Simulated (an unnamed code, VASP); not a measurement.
**SrFe2As2 in two plane-wave programs**

Aim: how closely do two programs agree when they are given the same cell, functional and k mesh? The cell comes out of the VASP series on this material, whose earlier steps may have relaxed, scaled or displaced it; both programs get it as it stands.

Method: plane waves, with VASP 6.6.1 beside it; relaxation of cell and atoms at PBEsol, in the unnamed code.

## (1) Starting point

The structure is tetragonal, space group I4/mmm (No. 139). Conventional cell: a = 3.935 Å, b = 3.935 Å, c = 11.207 Å, α = 90.00°, β = 90.00°, γ = 90.00°. Nearest to Sr lie 8 As at 3.23 Å and 8 Fe at 3.42 Å. Nearest to As lie 4 Fe at 2.29 Å and 4 Sr at 3.23 Å and 1 As at 3.27 Å. Nearest to Fe lie 4 As at 2.29 Å and 4 Fe at 2.78 Å and 4 Sr at 3.42 Å. Farther neighbours are not listed.

## (2) VASP: relaxation of cell and atoms, PBEsol

The relaxed volume is the usual yardstick between codes: its relative difference is about their pressure difference at one cell divided by the bulk modulus.

Lines of VASP's logs that name or quote its potential files are left out.

INCAR reads:

```
SYSTEM = SrFe2As2
PREC = Accurate
ENCUT = 450
EDIFF = 1E-06
NELM = 100
ISMEAR = 1
SIGMA = 0.1
LREAL = .FALSE.
ALGO = Normal
GGA = PS
NBANDS = 26
ISPIN = 2
MAGMOM = 0 0 0 3 -3
LMAXMIX = 4
LORBIT = 11
LWAVE = .FALSE.
LCHARG = .FALSE.
KPAR = 4
IBRION = 2
NSW = 50
ISIF = 3
EDIFFG = -0.01
```

POSCAR reads:

```
SrFe2As2
1.0
    0.0000000000      2.7826819461      5.6033139921
    2.7828282156      0.0000000000      5.6033139921
    2.7828282156      2.7826819461      0.0000000000
Sr As Fe
1 2 2
Direct
    0.0000000000      0.0000000000      0.0000000000
    0.6457823035      0.6457823035      0.3542176965
    0.3542176965      0.3542176965      0.6457823035
    0.2500000000      0.2500000000      0.2500000000
    0.7500000000      0.7500000000      0.7500000000
```

KPOINTS reads:

```
Automatic mesh
0
Gamma
8 8 8
0 0 0
```

Potentials, in the order of the species: Sr_sv, As and Fe (PBE family, release 64).

The run is started by

```sh
mpirun -np 4 vasp_std
```

Numbers of over 12 decimals in the logs are rounded to 6 here.

The program printed:

```text
[banner, memory and clock lines left out]
running    4 mpi-ranks, on    1 nodes
 distrk:  each k-point on    1 cores,    4 groups
 distr:  one band on    1 cores,    1 groups

 POSCAR found type information on POSCAR SrAsFe
 POSCAR found :  3 types and       5 ions
|                                                                             |
|               ----> ADVICE to this user running VASP <----                  |
|                                                                             |
|     You enforced a specific xc type in the INCAR file but a different       |
|     [... a line on the potential file left out ...]
|     I HOPE YOU KNOW WHAT YOU ARE DOING!                                     |
|                                                                             |

 LDA part: xc-table for (Slater+PW92), standard interpolation
 POSCAR, INCAR and KPOINTS ok, starting setup
 FFT: planning ... GRIDC
 FFT: planning ... GRID_SOFT
 FFT: planning ... GRID
 WAVECAR not read
 entering main loop
       N       E                     dE             d eps       ncg     rms          rms(c)
DAV:   1     0.264365880307E+03    0.26437E+03   -0.14384E+04  9880   0.127E+03
DAV:   2    -0.124761080813E+02   -0.27684E+03   -0.26515E+03  9904   0.318E+02
DAV:   3    -0.347467225457E+02   -0.22271E+02   -0.21600E+02 12960   0.101E+02
DAV:   4    -0.358051587525E+02   -0.10584E+01   -0.10510E+01 16448   0.207E+01
DAV:   5    -0.358480612650E+02   -0.42903E-01   -0.42855E-01 14896   0.319E+00    0.305E+01
DAV:   6    -0.433365331656E+02   -0.74885E+01   -0.79805E+01 14334   0.109E+02    0.338E+01
DAV:   7    -0.327130982876E+02    0.10623E+02   -0.50640E+01 13006   0.997E+01    0.986E+00
DAV:   8    -0.330162857957E+02   -0.30319E+00   -0.47133E+00 12068   0.104E+01    0.726E+00
DAV:   9    -0.328701423058E+02    0.14614E+00   -0.72123E-01 15482   0.850E+00    0.314E+00
DAV:  10    -0.328733554710E+02   -0.32132E-02   -0.70227E-02 16362   0.202E+00    0.187E+00
DAV:  11    -0.328728899560E+02    0.46552E-03   -0.21329E-02 15790   0.150E+00    0.371E-01
DAV:  12    -0.328741111629E+02   -0.12212E-02   -0.69072E-03 15768   0.839E-01    0.335E-01
DAV:  13    -0.328741944000E+02   -0.83237E-04   -0.31332E-04 11208   0.126E-01    0.320E-01
DAV:  14    -0.328745967025E+02   -0.40230E-03   -0.70907E-04 15512   0.290E-01    0.331E-01
[...]
DAV:  19    -0.328778723515E+02   -0.48148E-03   -0.14680E-02 15212   0.135E+00    0.700E-02
DAV:  20    -0.328780370910E+02   -0.16474E-03   -0.45828E-03 15584   0.683E-01    0.269E-02
DAV:  21    -0.328780640452E+02   -0.26954E-04   -0.65609E-04 15696   0.275E-01    0.173E-02
DAV:  22    -0.328780664532E+02   -0.24081E-05   -0.32600E-04 15236   0.199E-01    0.827E-03
DAV:  23    -0.328780685033E+02   -0.20501E-05   -0.10383E-05 11152   0.291E-02    0.732E-03
DAV:  24    -0.328780684300E+02    0.73326E-07   -0.29718E-05 11742   0.626E-02    0.750E-03
DAV:  25    -0.328780686063E+02   -0.17637E-06   -0.12585E-05  9540   0.454E-02    0.219E-03
DAV:  26    -0.328780687061E+02   -0.99791E-07   -0.49608E-07  5518   0.787E-03
   1 F= -.32878069E+02 E0= -.32877532E+02  d E =-.328781E+02  mag=     0.0000
 curvature:   0.00 expect dE= 0.000E+00 dE for cont linesearch  0.000E+00
 trial: gam= 0.00000 g(F)=  0.902E-07 g(S)=  0.264E-04 ort = 0.000E+00 (trialstep = 0.100E+01)
 search vector abs. value=  0.265E-04
 reached required accuracy - stopping structural energy minimisation
```

Parts of OUTCAR (step 2):

```text
ion  position               nearest neighbor table
   1  0.000  0.000  0.000-   2 3.23   2 3.23   3 3.23   3 3.23   2 3.23   3 3.23   3 3.23   2 3.23
                             5 3.42   4 3.42   5 3.42   4 3.42   4 3.42   5 3.42   5 3.42   4 3.42
   2  0.646  0.646  0.354-   4 2.29   4 2.29   5 2.29   5 2.29   1 3.23   1 3.23   1 3.23   1 3.23
                             1 3.97
   3  0.354  0.354  0.646-   4 2.29   4 2.29   5 2.29   5 2.29   1 3.23   1 3.23   1 3.23   1 3.23
                             1 3.97
   4  0.250  0.250  0.250-   3 2.29   3 2.29   2 2.29   2 2.29   5 2.78   5 2.78   5 2.78   5 2.78
                             1 3.42   1 3.42   1 3.42   1 3.42
   5  0.750  0.750  0.750-   3 2.29   3 2.29   2 2.29   2 2.29   4 2.78   4 2.78   4 2.78   4 2.78
                             1 3.42   1 3.42   1 3.42   1 3.42

  LATTYP: Found a face centered orthorhombic cell.
 ALAT       =     5.5653638922
 B/A-ratio  =     1.0000525642
 C/A-ratio  =     2.0136379581

 Subroutine GETGRP returns: Found  8 space group operations
 (whereof  8 operations were pure point group operations)

The static configuration has the point symmetry D_2h.

 Found     95 irreducible k-points:

   k-points           NKPTS =     95   k-points in BZ     NKDIM =     95   number of bands    NBANDS=     26

   dimension x,y,z NGX =    48 NGY =   48 NGZ =   28
   dimension x,y,z NGXF=    96 NGYF=   96 NGZF=   56

   ENCUT  =  450.0 eV  33.07 Ry    5.75 a.u.  10.82 10.82  6.81*2*pi/ulx,y,z

   NELECT =      36.0000    total number of electrons

 k-points in reciprocal lattice and weights: Automatic mesh
   0.00000000  0.00000000  0.00000000       0.002
   0.12500000  0.00000000  0.00000000       0.016
   0.25000000  0.00000000  0.00000000       0.016
   0.37500000 -0.00000000 -0.00000000       0.016
   0.50000000  0.00000000  0.00000000       0.008
   0.12500000  0.12500000  0.00000000       0.004
   0.25000000  0.12500000  0.00000000       0.016
   0.37500000  0.12500000 -0.00000000       0.016
   0.50000000  0.12500000 -0.00000000       0.016
[...]
-0.12500000  0.37500000  0.50000000       0.004
   0.00000000  0.50000000  0.50000000       0.002

 average (electrostatic) potential at core
       1 -35.3198       2 -48.8035       3 -48.8035       4 -43.1321       5 -43.1321

 E-fermi :   5.5743

 spin component 1
 k-point     1 :       0.0000    0.0000    0.0000
  band No.  band energies     occupation
    ...
     14       4.8312      1.00000
     15       4.8944      1.00000
     16       5.3710      1.00717
     17       5.4356      1.03222
     18       5.4356      1.03225
     19       6.0880     -0.00000
     20       6.2496     -0.00000
     21       8.1737      0.00000
     22       8.1739      0.00000
     23       8.5906      0.00000
    ...

 k-point     2 :       0.1250    0.0000    0.0000
  band No.  band energies     occupation
    ...
     14       4.7764      1.00000
     15       4.9251      1.00000
     16       5.2686      1.00007
     17       5.3153      1.00077
     18       5.3411      1.00237
     19       6.1812     -0.00000
     20       6.2100     -0.00000
     21       7.8904      0.00000
     22       7.9201      0.00000
     23       9.3391      0.00000
    ...

 k-point     3 :       0.2500    0.0000    0.0000
  band No.  band energies     occupation
    ...
     14       4.6467      1.00000
     15       4.9395      1.00000
     16       4.9928      1.00000
     17       5.0243      1.00000
     18       5.1957      1.00000
     19       6.0113     -0.00000
     20       6.5000     -0.00000
     21       7.4703     -0.00000
     22       8.3720      0.00000
     23       8.7830      0.00000
    ...

 k-point     4 :       0.3750   -0.0000   -0.0000
  band No.  band energies     occupation
    ...
     14       4.4770      1.00000
     15       4.6324      1.00000
     16       4.6375      1.00000
     17       4.8515      1.00000
     18       5.0528      1.00000
     19       6.1985     -0.00000
     20       6.6552     -0.00000
     21       7.5116     -0.00000
     22       7.8120      0.00000
     23       9.2349      0.00000
    ...

 k-point     5 :       0.5000    0.0000    0.0000
  band No.  band energies     occupation
    ...
     14       4.2396      1.00000
     15       4.3978      1.00000
     16       4.4233      1.00000
     17       4.8090      1.00000
     18       4.9591      1.00000
     19       6.6194     -0.00000
     20       6.7041     -0.00000
     21       7.0319     -0.00000
     22       7.8117      0.00000
     23       9.1413      0.00000
    ...

 k-point     6 :       0.1250    0.1250    0.0000
  band No.  band energies     occupation
    ...
     14       4.7174      1.00000
     15       4.9258      1.00000
     16       5.3755      1.00831
     17       5.4616      1.03377
     18       5.4617      1.03375
     19       6.0881     -0.00000
     20       6.4237     -0.00000
     21       8.2212      0.00000
     22       8.2213      0.00000
     23       8.5309      0.00000
    ...

  Total       -0.0208303     -0.0164445     -0.0451002     -0.0000000      0.0000000      0.0000000
  in kB       -0.3845750     -0.3036033     -0.8326523     -0.0000000      0.0000000      0.0000000
  external PRESSURE =      -0.5069435 kB  Pullay stress =       0.0000000 kB

  energy-cutoff  :      450.00
  volume of cell :       86.78
      direct lattice vectors                 reciprocal lattice vectors
     0.000000000  2.782681946  5.603313992    -0.179673326  0.179682770  0.089232908
     2.782828216  0.000000000  5.603313992     0.179673326 -0.179682770  0.089232908
     2.782828216  2.782681946  0.000000000     0.179673326  0.179682770 -0.089232908

 POSITION                                       TOTAL-FORCE (eV/Angst)
 -----------------------------------------------------------------------------------
      0.00000      0.00000      0.00000         0.000000     -0.000000      0.000000
      2.78283      2.78268      7.23704        -0.000000      0.000000     -0.000967
      2.78283      2.78268      3.96959        -0.000000      0.000000      0.000967
      1.39141      1.39134      2.80166         0.000000     -0.000000     -0.000000
      4.17424      4.17402      8.40497         0.000000     -0.000000      0.000000
 -----------------------------------------------------------------------------------
    total drift:                               -0.000000     -0.000000      0.000000

  FREE ENERGIE OF THE ION-ELECTRON SYSTEM (eV)
  ---------------------------------------------------
  free  energy   TOTEN  =       -32.8780687061 eV

  energy  without entropy=      -32.8764571445  energy(sigma->0) =      -32.87753152

 reached required accuracy - stopping structural energy minimisation

 total charge
# of ion       s       p       d       tot
------------------------------------------
    1        2.009   5.749   0.264   8.022
    2        1.208   1.606   0.097   2.911
    3        1.208   1.606   0.097   2.911
    4        0.419   0.523   6.551   7.493
    5        0.419   0.523   6.551   7.493
--------------------------------------------------
tot          5.262  10.008  13.559  28.829

 magnetization (x)
# of ion       s       p       d       tot
------------------------------------------
    1        0.000   0.000   0.000   0.000
    2        0.000   0.000   0.000   0.000
    3        0.000   0.000   0.000   0.000
    4       -0.000   0.000  -0.000  -0.000
    5        0.000  -0.000   0.000   0.000
--------------------------------------------------
tot          0.000   0.000   0.000   0.000

[... 1 further part left out ...]
```

CONTCAR:

```
SrFe2As2
   1.00000000000000
     0.0000000000000000    2.7826819460999999    5.6033139921000004
     2.7828282155999999    0.0000000000000000    5.6033139921000004
     2.7828282155999999    2.7826819460999999    0.0000000000000000
  Sr              As              Fe
     1     2     2
Direct
     0.0000000000000000    0.0000000000000000    0.0000000000000000
     0.6457823034999990    0.6457823034999990    0.3542176965000010
     0.3542176965000010    0.3542176965000010    0.6457823034999990
     0.2500000000000000    0.2500000000000000    0.2500000000000000
     0.7500000000000000    0.7500000000000000    0.7500000000000000
```

The run keeps the 8 symmetry operations of its start, so it cannot find a distortion of lower symmetry.

(Continued in part 2 of 2.)

[Lines on the potential files, build, host, timing and source positions are cut from VASP's logs without a mark.]

[Logs are printed without paths, hosts, clocks, repeated set-up lines and the standing remarks that a program may print on its own settings, such as how far it seeks lower states.]

[Hosts, paths, dates, database ids (printed as entryN), source tags and the programs' standing remarks are cut or masked in the printed files.]
